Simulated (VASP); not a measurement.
# PbIF (P4/nmm) in VASP: single point with r2SCAN

Aim: the single point of PbIF with r2SCAN.

Everything below comes from runs of VASP 6.6.1. Logs are shortened: lines on timing, memory, paths and dates and some standing lists are left out, and cuts for length are marked.

## (1) The cell of the first run

It takes space group P4/nmm (No. 129, tetragonal). Conventional cell: a = 4.237 Å, b = 4.237 Å, c = 8.800 Å, α = 90.00°, β = 90.00°, γ = 90.00°. Within 3.4 Å of Pb (site symmetry 4mm) lie 4 F at 2.56 Å and 4 I at 3.36 Å. I (site symmetry 4mm) has 6 Pb at 3.36 to 4.41 Å and 4 F at 3.64 Å and 8 I at 4.15 to 4.24 Å within 4.5 Å. Within 3.4 Å of F (site symmetry -4m2) lie 4 Pb at 2.56 Å and 4 F at 3.00 Å.

## (2) Single point, r2SCAN

POSCAR

```
PbIF
1.0
    4.2374000000      0.0000000000      0.0000000000
    0.0000000000      4.2374000000      0.0000000000
    0.0000000000      0.0000000000      8.8000000000
Pb I F
2 2 2
Direct
    0.5000000000      0.0000000000      0.1639200000
    0.0000000000      0.5000000000      0.8360800000
    0.5000000000      0.0000000000      0.6629700000
    0.0000000000      0.5000000000      0.3370300000
    0.0000000000      0.0000000000      0.0000000000
    0.5000000000      0.5000000000      0.0000000000
```

INCAR.step1

```
ALGO     = Normal         # electronic algorithm
EDIFF    = 1E-4           # SCF threshold, eV
ENCUT    = 520            # plane-wave cutoff, eV
GGA      = PE             # functional
ISMEAR   = 0              # smearing method
LASPH    = T              # aspherical terms in the spheres
LCHARG   = F              # write CHGCAR
LREAL    = F              # projectors in reciprocal space
LWAVE    = T              # write WAVECAR
NBANDS   = 37             # bands
NELM     = 60             # most SCF steps
PREC     = Accurate       # precision mode
SIGMA    = 0.01           # smearing width, eV
```

INCAR.step2

```
ALGO     = Normal         # electronic algorithm
EDIFF    = 1E-6           # SCF threshold, eV
ENCUT    = 520            # plane-wave cutoff, eV
ISIF     = 2              # what is computed and relaxed
ISMEAR   = 0              # smearing method
ISTART   = 1            
LASPH    = T              # aspherical terms in the spheres
LCHARG   = F              # write CHGCAR
LMIXTAU  = T            
LREAL    = F              # projectors in reciprocal space
LWAVE    = F              # write WAVECAR
METAGGA  = R2SCAN         # meta-GGA
NBANDS   = 37             # bands
NELM     = 60             # most SCF steps
PREC     = Accurate       # precision mode
SIGMA    = 0.01           # smearing width, eV
```

KPOINTS

```
Automatic mesh
0
Gamma
  4 4 2
  0.5 0.5 0.5
```

Potentials or basis: VASP PAW PBE potentials, release 64 (Pb_d, I, F).

Run with:

```sh
$ cat potpaw_PBE.64/Pb_d/POTCAR potpaw_PBE.64/I/POTCAR potpaw_PBE.64/F/POTCAR > POTCAR
$ cp INCAR.step1 INCAR
$ mpirun -np 1 vasp_std > vasp.out
$ cp INCAR.step2 INCAR
$ mpirun -np 1 vasp_std > vasp.out
```

OUTCAR:

```text
EDIFF = 1E-6
   ENCUT = 520
   ISIF = 2
   ISMEAR = 0
   ISTART = 1
   LASPH = T
   LREAL = F
   METAGGA = R2SCAN
   NELM = 60
   PREC = Accurate

 ion  position               nearest neighbor table
   1  0.500  0.000  0.164-   5 2.56   6 2.56   6 2.56   5 2.56   4 3.36   4 3.36   4 3.36   4 3.36

   2  0.000  0.500  0.836-   5 2.56   6 2.56   5 2.56   6 2.56   3 3.36   3 3.36   3 3.36   3 3.36

   3  0.500  0.000  0.663-   2 3.36   2 3.36   2 3.36   2 3.36
   4  0.000  0.500  0.337-   1 3.36   1 3.36   1 3.36   1 3.36
   5  0.000  0.000  0.000-   1 2.56   2 2.56   2 2.56   1 2.56
   6  0.500  0.500  0.000-   1 2.56   2 2.56   1 2.56   2 2.56

  LATTYP: Found a simple tetragonal cell.
 ALAT       =     4.2374000000
 C/A-ratio  =     2.0767451739

  Lattice vectors:

 A1 = (   4.2374000000,   0.0000000000,   0.0000000000)
 A2 = (   0.0000000000,   4.2374000000,   0.0000000000)
 A3 = (   0.0000000000,   0.0000000000,   8.8000000000)

Analysis of symmetry for initial positions (statically):
=====================================================================
 Subroutine PRICEL returns:
 Original cell was already a primitive cell.

 Routine SETGRP: Setting up the symmetry group for a
 simple tetragonal supercell.

 Subroutine GETGRP returns: Found 16 space group operations
 (whereof  8 operations were pure point group operations)
 out of a pool of 16 trial point group operations.

The static configuration has the point symmetry D_2d.
 The point group associated with its full space group is D_4h.

Analysis of symmetry for dynamics (positions and initial velocities):
=====================================================================
 Subroutine PRICEL returns:
 Original cell was already a primitive cell.

 Routine SETGRP: Setting up the symmetry group for a
 simple tetragonal supercell.

 Subroutine GETGRP returns: Found 16 space group operations
 (whereof  8 operations were pure point group operations)
 out of a pool of 16 trial point group operations.

The dynamic configuration has the point symmetry D_2d.
 The point group associated with its full space group is D_4h.

 Subroutine INISYM returns: Found 16 space group operations
 (whereof  8 operations are pure point group operations),
 and found     1 'primitive' translations

----------------------------------------------------------------------------------------

                                     Primitive cell

  volume of cell :     158.0089

  direct lattice vectors                    reciprocal lattice vectors
     4.237400000  0.000000000  0.000000000     0.235993770  0.000000000  0.000000000
     0.000000000  4.237400000  0.000000000     0.000000000  0.235993770  0.000000000
     0.000000000  0.000000000  8.800000000     0.000000000  0.000000000  0.113636364

  length of vectors
     4.237400000  4.237400000  8.800000000     0.235993770  0.235993770  0.113636364

  position of ions in fractional coordinates (direct lattice)
     0.500000000  0.000000000  0.163920000
     0.000000000  0.500000000  0.836080000
     0.500000000  0.000000000  0.662970000
     0.000000000  0.500000000  0.337030000
     0.000000000  0.000000000  0.000000000
     0.500000000  0.500000000  0.000000000

  ion indices of the primitive-cell ions
   primitive index   ion index
                 1           1
                 2           2
                 3           3
                 4           4
                 5           5
                 6           6

----------------------------------------------------------------------------------------

 KPOINTS: Automatic mesh

Automatic generation of k-mesh.
 Grid dimensions read from file:
 generate k-points for:    4    4    2

 Generating k-lattice:

  Cartesian coordinates                     Fractional coordinates (reciprocal lattice)
     0.058998442  0.000000000  0.000000000     0.250000000  0.000000000  0.000000000
     0.000000000  0.058998442  0.000000000     0.000000000  0.250000000  0.000000000
     0.000000000  0.000000000  0.056818182     0.000000000  0.000000000  0.500000000

  Length of vectors
     0.058998442  0.058998442  0.056818182

  Shift w.r.t. Gamma in fractional coordinates (k-lattice)
     0.500000000  0.500000000  0.500000000

 Subroutine IBZKPT returns following result:
 ===========================================

 Found      3 irreducible k-points:

 Following reciprocal coordinates:
            Coordinates               Weight
  0.125000  0.125000  0.250000      8.000000
  0.375000  0.125000  0.250000     16.000000
  0.375000  0.375000  0.250000      8.000000
   k-points           NKPTS =      3   k-points in BZ     NKDIM =      3   number of bands    NBANDS=     37
   number of dos      NEDOS =    301   number of ions     NIONS =      6
   total plane-waves  NPLWV =  71680
   dimension x,y,z NGX =    32 NGY =   32 NGZ =   70
   dimension x,y,z NGXF=    64 NGYF=   64 NGZF=  140
   ions per type =               2   2   2
   NGX,Y,Z   is equivalent  to a cutoff of  12.55, 12.55, 13.22 a.u.
   NGXF,Y,Z  is equivalent  to a cutoff of  25.11, 25.11, 26.45 a.u.
 SYSTEM =  unknown system
   PREC   = accura    normal or accurate (medium, high low for compatibility)
   ISTART =      1    job   : 0-new  1-cont  2-samecut
   ICHARG =      0    charge: 1-file 2-atom 10-const
   ISPIN  =      1    spin polarized calculation?
   LNONCOLLINEAR =      F non collinear calculations
   LSORBIT =      F    spin-orbit coupling
   LASPH  =      T    aspherical Exc in radial PAW
   ENCUT  =  520.0 eV  38.22 Ry    6.18 a.u.   7.88  7.88 16.36*2*pi/ulx,y,z
   NELM   =     60;   NELMIN=  2; NELMDL=  0     # of ELM steps
   EDIFF  = 0.1E-05   stopping-criterion for ELM
   LREAL  =      F    real-space projection
   EDIFFG = 0.1E-04   stopping-criterion for IOM
   NSW    =      0    number of steps for IOM
   IBRION =     -1    ionic relax: 0-MD 1-quasi-New 2-CG
   NFREE  =      0    steps in history (QN), initial steepest desc. (CG)
   ISIF   =      2    stress and relaxation
   ISYM   =      2    0-nonsym 1-usesym 2-fastsym
   POTIM  = 0.5000    time-step for ionic-motion
   TEBEG  =    0.0;   TEEND  =   0.0 temperature during run
   PSTRESS=    0.0 pullay stress
   NELECT =      56.0000    total number of electrons
   NUPDOWN=      -1.0000    fix difference up-down
   EMIN   =  10.00;   EMAX   =-10.00  energy-range for DOS
   EFERMI =   0.00;   METHOD = LEGACY
   ISMEAR =     0;   SIGMA  =   0.01  broadening in eV -4-tet -1-fermi 0-gaus
   EFERMI_NEDOS =   21; number of points for ismear=-14 and -15
   IALGO  =     38    algorithm
   IMIX   =      4    mixing-type and parameters
     AMIX     =   0.40;   BMIX     =  1.00
     AMIX_MAG =   1.60;   BMIX_MAG =  1.00
  volume/ion in A,a.u.               =      26.33       177.72
  Fermi-wavevector in a.u.,A,eV,Ry     =   1.158538  2.189319 18.261882  1.342210
  Thomas-Fermi vector in A             =   2.295139
   LORBIT       =      0    0 simple, 1 ext, 2 COOP (PROOUT), +10 PAW based schemes
   METAGGA = R2SCAN    functional components
   LHFCALC =     F    Hartree Fock is set to
   AEXX    =    0.0000 exact exchange contribution
   IVDW    =     0    specifies the selected vdW correction
   LEPSILON=     F    determine dielectric tensor
   LRPA    =     F    only Hartree local field effects (RPA)
 non-spin polarized calculation
 Gauss-broadening in eV      SIGMA  =   0.01
  energy-cutoff  :      520.00
  volume of cell :      158.01
 maximum number of plane-waves:      4262
 NGX is ok and might be reduce to    32
   NGX = 15   NGY = 15   NGZ = 33

 number of electron      55.9999990 magnetization

 Free energy of the ion-electron system (eV)
  ---------------------------------------------------
  ext. energy  EPLUGINS =         0.00000000
  ---------------------------------------------------
  free energy    TOTEN  =      -177.88230239 eV

  energy without entropy =     -177.88230239  energy(sigma->0) =     -177.88230239

 E-fermi :   3.4661     XC(G=0):  -9.6820

 val. band max:        3.4149076564   @ k =   0.1250   0.1250   0.2500
 cond. band min:       6.6349830248   @ k =   0.1250   0.1250   0.2500
 fundamental gap:      3.2200753684
 Fermi energy:         3.4661056138

 k-point     1 :       0.1250    0.1250    0.2500
  band No.  band energies     occupation
      1     -20.3837      2.00000
      2     -20.1091      2.00000
      3     -13.1209      2.00000
      4     -13.1124      2.00000
      5     -13.1094      2.00000
      6     -13.0997      2.00000
[... 29 lines left out ...]
     36      11.6078      0.00000
     37      11.7278      0.00000

 k-point     2 :       0.3750    0.1250    0.2500
  band No.  band energies     occupation
      1     -20.2994      2.00000
      2     -20.1858      2.00000
      3     -13.1136      2.00000
      4     -13.1029      2.00000
      5     -13.1017      2.00000
      6     -13.0906      2.00000
[... 29 lines left out ...]
     36      12.0763      0.00000
     37      12.2093      0.00000

 k-point     3 :       0.3750    0.3750    0.2500
  band No.  band energies     occupation
      1     -20.2604      2.00000
      2     -20.2133      2.00000
      3     -13.1046      2.00000
      4     -13.1003      2.00000
      5     -13.0806      2.00000
      6     -13.0798      2.00000
[... 29 lines left out ...]
     36      12.7276      0.00000
     37      13.2115      0.00000

------------------------ aborting loop because EDIFF is reached ----------------------------------------

  FORCE on cell =-STRESS in cart. coord.  units (eV):
  Direction    XX          YY          ZZ          XY          YZ          ZX
  --------------------------------------------------------------------------------------
  -------------------------------------------------------------------------------------
  Total        0.2863229      0.2863229      0.6221897      0.0000000      0.0000000      0.0000000
  in kB        2.9032547      2.9032547      6.3088737      0.0000000      0.0000000      0.0000000
  external PRESSURE =       4.0384610 kB  Pullay stress =       0.0000000 kB

 VOLUME and BASIS-vectors are now :
 -----------------------------------------------------------------------------
  energy-cutoff  :      520.00
  volume of cell :      158.01
      direct lattice vectors                 reciprocal lattice vectors
     4.237400000  0.000000000  0.000000000     0.235993770  0.000000000  0.000000000
     0.000000000  4.237400000  0.000000000     0.000000000  0.235993770  0.000000000
     0.000000000  0.000000000  8.800000000     0.000000000  0.000000000  0.113636364

 POSITION                                       TOTAL-FORCE (eV/Angst)
 -----------------------------------------------------------------------------------
      2.11870      0.00000      1.44250         0.000000      0.000000     -0.108548
      0.00000      2.11870      7.35750        -0.000000      0.000000      0.108548
      2.11870      0.00000      5.83414         0.000000     -0.000000      0.015068
      0.00000      2.11870      2.96586         0.000000      0.000000     -0.015068
      0.00000      0.00000      0.00000         0.000000      0.000000      0.000000
      2.11870      2.11870      0.00000         0.000000     -0.000000      0.000000
 -----------------------------------------------------------------------------------
    total drift:                                0.000000     -0.000000      0.000000

  FREE ENERGIE OF THE ION-ELECTRON SYSTEM (eV)
  ---------------------------------------------------
  free  energy   TOTEN  =      -177.8823023935 eV

  energy  without entropy=     -177.8823023935  energy(sigma->0) =     -177.88230239
```

Wall time 85 s (1 thread of Intel Xeon Platinum 8488C (Sapphire Rapids), shared host); peak memory 0.28 GiB.

What came out:

* Free energy: -177.8823 eV
* Pressure: 0.4 GPa
* Largest force: 0.109 eV/Å
* Band gap on the k mesh: 3.22 eV

Forces in eV/Å, atoms in the order of the input:
```
Pb   0.000  0.000 -0.109
Pb   0.000  0.000  0.109
I    0.000  0.000  0.015
I    0.000  0.000 -0.015
F    0.000  0.000  0.000
F    0.000  0.000  0.000
```

Stress tensor (GPa, compression positive):
```
0.29 0.00 0.00
0.00 0.29 0.00
0.00 0.00 0.63
```

Levels at points of the mesh, in eV from the valence-band top:
```csv
k point,band 24,band 25,band 26,band 27,band 28,band 29,band 30,band 31,band 32,band 33
"(0.12, 0.12, 0.25)",-1.30,-0.78,-0.76,-0.22,0.00,3.22,4.41,5.05,5.51,5.72
```

Caveat: the PAW data sets were made with another functional, which shifts forces and pressure a little; spin-orbit coupling is left out, which moves the levels of the heavy elements; a shifted mesh leaves out Γ, where band edges can lie. r2SCAN opens gaps a little over a GGA but as a rule still falls short of measured ones.
